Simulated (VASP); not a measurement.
**GeSe: input slips in a phonon run and what they do**

Aim: see how common mistakes in a phonon run show up, on GeSe. The starting structure is a measured crystal structure from the Crystallography Open Database.

Calculated with VASP 6.6.1; Kohn-Sham DFT with plane waves and PAW; LDA.

## (1) Starting point

Symmetry: Pnma, No. 62, orthorhombic system. The conventional cell has a = 10.820 Å, b = 3.850 Å, c = 4.400 Å, α = 90.00°, β = 90.00°, γ = 90.00°. Nearest to Se lie 3 Ge at 2.57 to 2.59 Å. Nearest to Ge lie 3 Se at 2.57 to 2.59 Å. Farther neighbours and most contacts between anions are not listed.

## (2) Reference modes

The cell comes from a relaxation at this level, not shown (171.61 Å³).

INCAR reads:

```
SYSTEM = GeSe
PREC = Accurate
ENCUT = 450
EDIFF = 1E-08
NELM = 100
ISMEAR = 0
SIGMA = 0.03
LREAL = .FALSE.
ALGO = Normal
GGA = CA
NBANDS = 49
LORBIT = 11
LWAVE = .FALSE.
LCHARG = .FALSE.
KPAR = 8
IBRION = 6
NFREE = 2
POTIM = 0.015
NSW = 1
ISIF = 2
```

POSCAR reads:

```
GeSe
1.0
   10.6807626132      0.0000000000      0.0000000000
    0.0000000000      3.8395937186      0.0000000000
    0.0000000000      0.0000000000      4.1846565932
Se Ge
4 4
Direct
    0.3568728318      0.2500000000      0.0082879526
    0.6431271682      0.7500000000      0.9917120474
    0.1431271682      0.7500000000      0.5082879526
    0.8568728318      0.2500000000      0.4917120474
    0.6208639694      0.2500000000      0.3968088106
    0.3791360306      0.7500000000      0.6031911894
    0.8791360306      0.7500000000      0.8968088106
    0.1208639694      0.2500000000      0.1031911894
```

KPOINTS reads:

```
Automatic mesh
0
Gamma
2 6 6
0 0 0
```

The projector-augmented-wave data sets are Se and Ge_d (LDA family, release 64).

On the command line:

```
mpirun -np 8 vasp_std
```

What it wrote:

```text
[banner, memory and clock lines left out]
running    8 mpi-ranks, on    1 nodes
 distrk:  each k-point on    1 cores,    8 groups
 distr:  one band on    1 cores,    1 groups

 POSCAR found type information on POSCAR SeGe
 POSCAR found :  2 types and       8 ions
|                                                                             |
|           W    W    AA    RRRRR   N    N  II  N    N   GGGG   !!!           |
|           W    W   A  A   R    R  NN   N  II  NN   N  G    G  !!!           |
|           W    W  A    A  R    R  N N  N  II  N N  N  G       !!!           |
|           W WW W  AAAAAA  RRRRR   N  N N  II  N  N N  G  GGG   !            |
|           WW  WW  A    A  R   R   N   NN  II  N   NN  G    G                |
|           W    W  A    A  R    R  N    N  II  N    N   GGGG   !!!           |
|                                                                             |
|     For optimal performance we recommend to set                             |
|       NCORE = 2 up to number-of-cores-per-socket                            |
|     NCORE specifies how many cores store one orbital (NPAR=cpu/NCORE).      |
|     This setting can greatly improve the performance of VASP for DFT.       |
|     The default, NCORE=1 might be grossly inefficient on modern             |
|     multi-core architectures or massively parallel machines. Do your        |
|     Unfortunately you need to use the default for GW and RPA                |
|     calculations (for HF NCORE is supported but not extensively tested      |
|     yet).                                                                   |
|                                                                             |

 LDA part: xc-table for (Slater(with rela. corr.)+CA(PZ))
 , standard interpolation
 POSCAR, INCAR and KPOINTS ok, starting setup
 FFT: planning ... GRIDC
 FFT: planning ... GRID_SOFT
 FFT: planning ... GRID
 WAVECAR not read
 entering main loop
       N       E                     dE             d eps       ncg     rms          rms(c)
DAV:   1     0.859333625740E+03    0.85933E+03   -0.33648E+04  3963   0.324E+03
DAV:   2     0.130908501598E+03   -0.72843E+03   -0.69892E+03  3136   0.902E+02
DAV:   3    -0.269631787122E+02   -0.15787E+03   -0.15116E+03  3614   0.217E+02
DAV:   4    -0.391505701095E+02   -0.12187E+02   -0.11940E+02  3754   0.663E+01
DAV:   5    -0.395266871458E+02   -0.37612E+00   -0.37462E+00  3668   0.120E+01    0.742E+00
DAV:   6    -0.391766007773E+02    0.35009E+00   -0.57106E-01  4362   0.429E+00    0.456E+00
DAV:   7    -0.391327076426E+02    0.43893E-01   -0.27341E-01  3992   0.199E+00    0.843E-01
DAV:   8    -0.391267248279E+02    0.59828E-02   -0.32326E-02  4135   0.131E+00    0.230E-01
DAV:   9    -0.391267327543E+02   -0.79263E-05   -0.35550E-03  3589   0.344E-01    0.847E-02
DAV:  10    -0.391267451933E+02   -0.12439E-04   -0.25384E-04  3861   0.851E-02    0.341E-02
DAV:  11    -0.391267465113E+02   -0.13180E-05   -0.29400E-05  4250   0.397E-02    0.836E-03
DAV:  12    -0.391267443431E+02    0.21682E-05   -0.76503E-06  4077   0.150E-02    0.359E-03
DAV:  13    -0.391267444157E+02   -0.72569E-07   -0.86287E-07  3457   0.480E-03    0.914E-04
DAV:  14    -0.391267444082E+02    0.74670E-08   -0.73908E-08  3108   0.122E-03
   1 F= -.39126744E+02 E0= -.39126744E+02  d E =-.836629E-11
[... from here on, the cycles between the ionic steps are left out ...]
   2 F= -.39126135E+02 E0= -.39126135E+02  d E =-.212457E-10
   3 F= -.39126065E+02 E0= -.39126065E+02  d E =-.694172E-11
   4 F= -.39126267E+02 E0= -.39126267E+02  d E =-.947533E-11
   5 F= -.39126267E+02 E0= -.39126267E+02  d E =-.897985E-11
   6 F= -.39126112E+02 E0= -.39126112E+02  d E =-.175241E-10
   7 F= -.39126097E+02 E0= -.39126097E+02  d E =-.479834E-11
   8 F= -.39126164E+02 E0= -.39126164E+02  d E =-.996200E-11
   9 F= -.39126193E+02 E0= -.39126193E+02  d E =-.227952E-10
  10 F= -.39126416E+02 E0= -.39126416E+02  d E =-.811325E-11
  11 F= -.39126416E+02 E0= -.39126416E+02  d E =-.958053E-11
  12 F= -.39126212E+02 E0= -.39126212E+02  d E =-.183629E-10
 Finite differences progress:
  Degree of freedom:   6/  6
  Displacement:        1/  2
  Total:              11/ 12
 bond charge predicted
       N       E                     dE             d eps       ncg     rms          rms(c)
DAV:   1    -0.391212927262E+02    0.49197E-02   -0.40338E+00  3603   0.839E+00    0.160E-01
DAV:   2    -0.391260576182E+02   -0.47649E-02   -0.50027E-02  3647   0.108E+00    0.576E-02
DAV:   3    -0.391261801449E+02   -0.12253E-03   -0.18602E-03  4548   0.374E-01    0.299E-02
DAV:   4    -0.391261911083E+02   -0.10963E-04   -0.20859E-04  3880   0.160E-01    0.121E-02
DAV:   5    -0.391261950977E+02   -0.39894E-05   -0.47608E-05  3609   0.530E-02    0.462E-03
DAV:   6    -0.391261953515E+02   -0.25387E-06   -0.39598E-06  4134   0.212E-02    0.251E-03
DAV:   7    -0.391261955059E+02   -0.15434E-06   -0.21536E-06  3652   0.107E-02    0.713E-04
DAV:   8    -0.391261954929E+02    0.12995E-07   -0.66092E-08  3598   0.843E-03    0.377E-04
DAV:   9    -0.391261954904E+02    0.25047E-08   -0.20215E-08  2770   0.516E-03
  13 F= -.39126195E+02 E0= -.39126195E+02  d E =-.990431E-11
 Finite differences progress:
  Degree of freedom:   6/  6
  Displacement:        2/  2
  Total:              12/ 12
```

It took 5.4 min on 8 MPI ranks of AMD EPYC 7R43, shared host; peak memory 3.8 GiB; 43 min of CPU time.

The logs omit lines about the potential files and the build; timing stands in the text.

From OUTCAR (step 2):

```text
ion  position               nearest neighbor table
   1  0.357  0.250  0.008-   8 2.55   6 2.57   6 2.57
   2  0.643  0.750  0.992-   7 2.55   5 2.57   5 2.57
   3  0.143  0.750  0.508-   6 2.55   8 2.57   8 2.57
   4  0.857  0.250  0.492-   5 2.55   7 2.57   7 2.57
   5  0.621  0.250  0.397-   4 2.55   2 2.57   2 2.57
   6  0.379  0.750  0.603-   3 2.55   1 2.57   1 2.57
   7  0.879  0.750  0.897-   2 2.55   4 2.57   4 2.57
   8  0.121  0.250  0.103-   1 2.55   3 2.57   3 2.57

  LATTYP: Found a simple orthorhombic cell.
 ALAT       =     3.8395937186
 B/A-ratio  =     1.0898696320
 C/A-ratio  =     2.7817429124

 Subroutine GETGRP returns: Found  8 space group operations
 (whereof  2 operations were pure point group operations)

The static configuration has the point symmetry S_2 .
 The point group associated with its full space group is D_2h.

 Found     32 irreducible k-points:

   k-points           NKPTS =     32   k-points in BZ     NKDIM =     32   number of bands    NBANDS=     49

   dimension x,y,z NGX =    80 NGY =   28 NGZ =   30
   dimension x,y,z NGXF=   160 NGYF=   56 NGZF=   60

   ENCUT  =  450.0 eV  33.07 Ry    5.75 a.u.  18.47  6.64  7.24*2*pi/ulx,y,z

   NELECT =      80.0000    total number of electrons

 k-points in reciprocal lattice and weights: Automatic mesh
   0.00000000  0.00000000  0.00000000       0.014
   0.50000000  0.00000000  0.00000000       0.014
   0.00000000  0.16666667  0.00000000       0.028
   0.50000000  0.16666667  0.00000000       0.028
   0.00000000  0.33333333  0.00000000       0.028
   0.50000000  0.33333333  0.00000000       0.028
   0.00000000  0.50000000  0.00000000       0.014
   0.50000000  0.50000000  0.00000000       0.014
   0.00000000  0.00000000  0.16666667       0.028
[...]
0.00000000  0.50000000  0.50000000       0.014
   0.50000000  0.50000000  0.50000000       0.014

 average (electrostatic) potential at core
       1 -59.5211       2 -59.5305       3 -59.5201       4 -59.5179       5 -75.0755
       6 -75.0817       7 -75.0857       8 -75.0839

 E-fermi :   5.2371

 k-point     1 :       0.0000    0.0000    0.0000
  band No.  band energies     occupation
    ...
     36       3.0288      2.00000
     37       3.3913      2.00000
     38       3.6498      2.00000
     39       4.0977      2.00000
     40       4.6345      2.00000
     41       5.3673      0.00000
     42       7.6722      0.00000
     43       7.7088      0.00000
     44       7.7613      0.00000
     45       8.0989      0.00000
    ...

 k-point     2 :       0.5000    0.0000    0.0000
  band No.  band energies     occupation
    ...
     36       2.6686      2.00000
     37       3.0025      2.00000
     38       3.0224      2.00000
     39       4.4863      2.00000
     40       4.4938      2.00000
     41       7.2590      0.00000
     42       7.2896      0.00000
     43       7.4485      0.00000
     44       7.4559      0.00000
     45       8.6208      0.00000
    ...

 k-point     3 :       0.0000    0.1667    0.0000
  band No.  band energies     occupation
    ...
     36       3.1286      2.00000
     37       3.1713      2.00000
     38       4.0854      2.00000
     39       4.1764      2.00000
     40       4.3713      2.00000
     41       5.5760      0.00000
     42       7.1177      0.00000
     43       7.6702      0.00000
     44       8.0866      0.00000
     45       8.2641      0.00000
    ...

  Total        0.0091099      0.0563547      0.1019203      0.0000000      0.0000000     -0.0331275
  in kB        0.0850508      0.5261300      0.9515328      0.0000000      0.0000000     -0.3092796
  external PRESSURE =       0.5209045 kB  Pullay stress =       0.0000000 kB

  energy-cutoff  :      450.00
  volume of cell :      171.61
      direct lattice vectors                 reciprocal lattice vectors
    10.680762613  0.000000000  0.000000000     0.093626273  0.000000000  0.000000000
     0.000000000  3.839593719  0.000000000     0.000000000  0.260444222  0.000000000
     0.000000000  0.000000000  4.184656593     0.000000000  0.000000000  0.238968235

 POSITION                                       TOTAL-FORCE (eV/Angst)
 -----------------------------------------------------------------------------------
      3.81167      0.95990      0.03468         0.003105      0.000000     -0.000464
      6.86909      2.87970      4.14997         0.004804      0.000000     -0.061977
      1.52871      2.87970      2.12701        -0.003198      0.000000      0.000660
      9.15206      0.95990      2.05765         0.003804      0.000000      0.000508
      6.63130      0.95990      1.64551        -0.012987      0.000000      0.073086
      4.04946      2.87970      2.52415         0.003430      0.000000     -0.004589
      9.38984      2.87970      3.75284         0.002839      0.000000     -0.009530
      1.29092      0.95990      0.43182        -0.001797      0.000000      0.002306
 -----------------------------------------------------------------------------------
    total drift:                                0.000234      0.000000     -0.000514

  FREE ENERGIE OF THE ION-ELECTRON SYSTEM (eV)
  ---------------------------------------------------
  free  energy   TOTEN  =       -39.1261954904 eV

  energy  without entropy=      -39.1261954904  energy(sigma->0) =      -39.12619549

 Eigenvectors and eigenvalues of the dynamical matrix
 ----------------------------------------------------

   1 f  =    6.413232 THz    40.295527 2PiTHz  213.922405 cm-1    26.522986 meV
             X         Y         Z           dx          dy          dz
      3.811674  0.959898  0.034682     0.320565   -0.000000   -0.161177
      6.869089  2.879695  4.149974    -0.320565   -0.000000    0.161177
      1.528707  2.879695  2.127011     0.320565    0.000000    0.161177
      9.152055  0.959898  2.057646    -0.320565    0.000000   -0.161177
      6.631301  0.959898  1.660509     0.308440    0.000000   -0.161632
      4.049462  2.879695  2.524148    -0.308440    0.000000    0.161632
      9.389843  2.879695  3.752837     0.308440   -0.000000    0.161632
      1.290919  0.959898  0.431820    -0.308440   -0.000000   -0.161632

   2 f  =    5.733437 THz    36.024245 2PiTHz  191.246863 cm-1    23.711578 meV
             X         Y         Z           dx          dy          dz
      3.811674  0.959898  0.034682    -0.066819    0.000000    0.370125
      6.869089  2.879695  4.149974    -0.066819   -0.000000    0.370125
      1.528707  2.879695  2.127011    -0.066819   -0.000000   -0.370125
      9.152055  0.959898  2.057646    -0.066819    0.000000   -0.370125
      6.631301  0.959898  1.660509     0.069708    0.000000   -0.321999
      4.049462  2.879695  2.524148     0.069708   -0.000000   -0.321999
      9.389843  2.879695  3.752837     0.069708   -0.000000    0.321999
      1.290919  0.959898  0.431820     0.069708    0.000000    0.321999

   3 f  =    5.662139 THz    35.576270 2PiTHz  188.868635 cm-1    23.416716 meV
             X         Y         Z           dx          dy          dz
      3.811674  0.959898  0.034682    -0.178670    0.000000   -0.333527
      6.869089  2.879695  4.149974     0.178670   -0.000000    0.333527
      1.528707  2.879695  2.127011    -0.178670    0.000000    0.333527
      9.152055  0.959898  2.057646     0.178670   -0.000000   -0.333527
      6.631301  0.959898  1.660509    -0.142692    0.000000   -0.294067
      4.049462  2.879695  2.524148     0.142692   -0.000000    0.294067
      9.389843  2.879695  3.752837    -0.142692    0.000000    0.294067
      1.290919  0.959898  0.431820     0.142692   -0.000000   -0.294067

   4 f  =    5.520390 THz    34.685636 2PiTHz  184.140405 cm-1    22.830490 meV
             X         Y         Z           dx          dy          dz
      3.811674  0.959898  0.034682     0.264614   -0.000000    0.187741
      6.869089  2.879695  4.149974    -0.264614   -0.000000   -0.187741
      1.528707  2.879695  2.127011    -0.264614    0.000000    0.187741
      9.152055  0.959898  2.057646     0.264614    0.000000   -0.187741
      6.631301  0.959898  1.660509    -0.305203   -0.000000    0.227121
      4.049462  2.879695  2.524148     0.305203    0.000000   -0.227121
      9.389843  2.879695  3.752837     0.305203   -0.000000    0.227121
      1.290919  0.959898  0.431820    -0.305203   -0.000000   -0.227121

   5 f  =    5.382119 THz    33.816853 2PiTHz  179.528175 cm-1    22.258647 meV
             X         Y         Z           dx          dy          dz
      3.811674  0.959898  0.034682     0.294474    0.000000    0.118947
      6.869089  2.879695  4.149974     0.294474   -0.000000    0.118947
      1.528707  2.879695  2.127011    -0.294474   -0.000000    0.118947
      9.152055  0.959898  2.057646    -0.294474    0.000000    0.118947
      6.631301  0.959898  1.660509     0.365703   -0.000000   -0.124088
      4.049462  2.879695  2.524148     0.365703    0.000000   -0.124088
      9.389843  2.879695  3.752837    -0.365703   -0.000000   -0.124088
      1.290919  0.959898  0.431820    -0.365703    0.000000   -0.124088

   6 f  =    5.237310 THz    32.906988 2PiTHz  174.697852 cm-1    21.659763 meV
             X         Y         Z           dx          dy          dz
      3.811674  0.959898  0.034682    -0.296285    0.000000    0.293048
      6.869089  2.879695  4.149974     0.296285   -0.000000   -0.293048
      1.528707  2.879695  2.127011     0.296285   -0.000000    0.293048
      9.152055  0.959898  2.057646    -0.296285    0.000000   -0.293048
      6.631301  0.959898  1.660509     0.111503    0.000000    0.252796
      4.049462  2.879695  2.524148    -0.111503   -0.000000   -0.252796
      9.389843  2.879695  3.752837    -0.111503   -0.000000    0.252796
      1.290919  0.959898  0.431820     0.111503    0.000000   -0.252796

   7 f  =    5.100329 THz    32.046315 2PiTHz  170.128678 cm-1    21.093258 meV
             X         Y         Z           dx          dy          dz
      3.811674  0.959898  0.034682    -0.178808   -0.000000    0.318676
      6.869089  2.879695  4.149974    -0.178808    0.000000    0.318676
      1.528707  2.879695  2.127011     0.178808    0.000000    0.318676
      9.152055  0.959898  2.057646     0.178808   -0.000000    0.318676
      6.631301  0.959898  1.660509    -0.072806   -0.000000   -0.333426
      4.049462  2.879695  2.524148    -0.072806    0.000000   -0.333426
      9.389843  2.879695  3.752837     0.072806    0.000000   -0.333426
      1.290919  0.959898  0.431820     0.072806   -0.000000   -0.333426

   8 f  =    4.989193 THz    31.348023 2PiTHz  166.421560 cm-1    20.633634 meV
             X         Y         Z           dx          dy          dz
      3.811674  0.959898  0.034682    -0.336789   -0.000000   -0.106439
      6.869089  2.879695  4.149974    -0.336789    0.000000   -0.106439
      1.528707  2.879695  2.127011    -0.336789    0.000000    0.106439
      9.152055  0.959898  2.057646    -0.336789   -0.000000    0.106439
      6.631301  0.959898  1.660509     0.353085   -0.000000    0.023978
      4.049462  2.879695  2.524148     0.353085    0.000000    0.023978
      9.389843  2.879695  3.752837     0.353085    0.000000   -0.023978
      1.290919  0.959898  0.431820     0.353085   -0.000000   -0.023978

   9 f  =    4.915256 THz    30.883467 2PiTHz  163.955305 cm-1    20.327858 meV
             X         Y         Z           dx          dy          dz
      3.811674  0.959898  0.034682    -0.000000    0.415997   -0.000000
      6.869089  2.879695  4.149974    -0.000000   -0.415997   -0.000000
      1.528707  2.879695  2.127011    -0.000000   -0.415997    0.000000
      9.152055  0.959898  2.057646    -0.000000    0.415997    0.000000
      6.631301  0.959898  1.660509     0.000000    0.277393   -0.000000
      4.049462  2.879695  2.524148     0.000000   -0.277393    0.000000
      9.389843  2.879695  3.752837     0.000000   -0.277393   -0.000000
      1.290919  0.959898  0.431820     0.000000    0.277393   -0.000000

  10 f  =    4.718907 THz    29.649768 2PiTHz  157.405800 cm-1    19.515823 meV
             X         Y         Z           dx          dy          dz
      3.811674  0.959898  0.034682    -0.000000   -0.412344   -0.000000
      6.869089  2.879695  4.149974    -0.000000   -0.412344   -0.000000
      1.528707  2.879695  2.127011    -0.000000    0.412344    0.000000
      9.152055  0.959898  2.057646    -0.000000    0.412344    0.000000
      6.631301  0.959898  1.660509     0.000000    0.282795   -0.000000
      4.049462  2.879695  2.524148     0.000000    0.282795    0.000000
      9.389843  2.879695  3.752837     0.000000   -0.282795   -0.000000
      1.290919  0.959898  0.431820     0.000000   -0.282795    0.000000

  11 f  =    4.250699 THz    26.707929 2PiTHz  141.788055 cm-1    17.579470 meV
             X         Y         Z           dx          dy          dz
      3.811674  0.959898  0.034682    -0.000000   -0.356817   -0.000000
      6.869089  2.879695  4.149974    -0.000000    0.356817   -0.000000
      1.528707  2.879695  2.127011    -0.000000   -0.356817   -0.000000
      9.152055  0.959898  2.057646     0.000000    0.356817    0.000000
    [... 144 further lines ...]
      4.049462  2.879695  2.524148    -0.000000    0.344619   -0.000000
      9.389843  2.879695  3.752837    -0.000000    0.344619   -0.000000
      1.290919  0.959898  0.431820    -0.000000    0.344619   -0.000000

 ELASTIC MODULI CONTR FROM IONIC RELAXATION (kBar)
 Direction    XX          YY          ZZ          XY          YZ          ZX
 --------------------------------------------------------------------------------
 XX        -823.4339   -139.2459    -45.2055      0.0000      0.0000      0.0000
 YY        -139.2459   -166.2413   -214.2096      0.0000     -0.0000      0.0000
 ZZ         -45.2055   -214.2096   -476.4481      0.0000      0.0000      0.0000
 XY           0.0000      0.0000      0.0000   -153.7793      0.0000      0.0000
 YZ           0.0000     -0.0000      0.0000      0.0000   -245.8255      0.0000
 ZX          -0.0000      0.0000      0.0000      0.0000      0.0000    -93.0187
 --------------------------------------------------------------------------------

 total charge
# of ion       s       p       d       tot
------------------------------------------
    1        1.480   2.319   0.039   3.839
    2        1.480   2.319   0.039   3.839
    3        1.480   2.319   0.039   3.839
    4        1.480   2.319   0.039   3.839
    5        1.320   0.828  10.033  12.181
    6        1.320   0.828  10.033  12.181
    7        1.320   0.828  10.033  12.181
    8        1.320   0.828  10.033  12.181
--------------------------------------------------
tot         11.202  12.588  40.289  64.079

[... 3 further parts left out ...]
```

The last energy, forces, stress and levels in OUTCAR belong to the last displaced cell, not to the cell of POSCAR.

Reference: the zone-centre modes are at the top B2g (4) 213.9, B3u (3) 191.2, B2g (3) 188.9, Ag (4) 184.1 cm⁻¹, at the bottom B2g (1) 71.6, Ag (2) 68.6, Ag (1) 39.5, B3g (1) 35.3 cm⁻¹, with 11 more of the listed ones between (levels within 1 cm⁻¹ of another are left out).

[end of part 1 of 2]

[Lines on the potential files, build, host, timing and source positions are cut from VASP's logs without a mark.]

[Logs are printed without paths, hosts, clocks, repeated set-up lines and the standing remarks that a program may print on its own settings, such as how far it seeks lower states.]

[Hosts, paths, dates, database ids (printed as entryN), source tags and the programs' standing remarks are cut or masked in the printed files.]
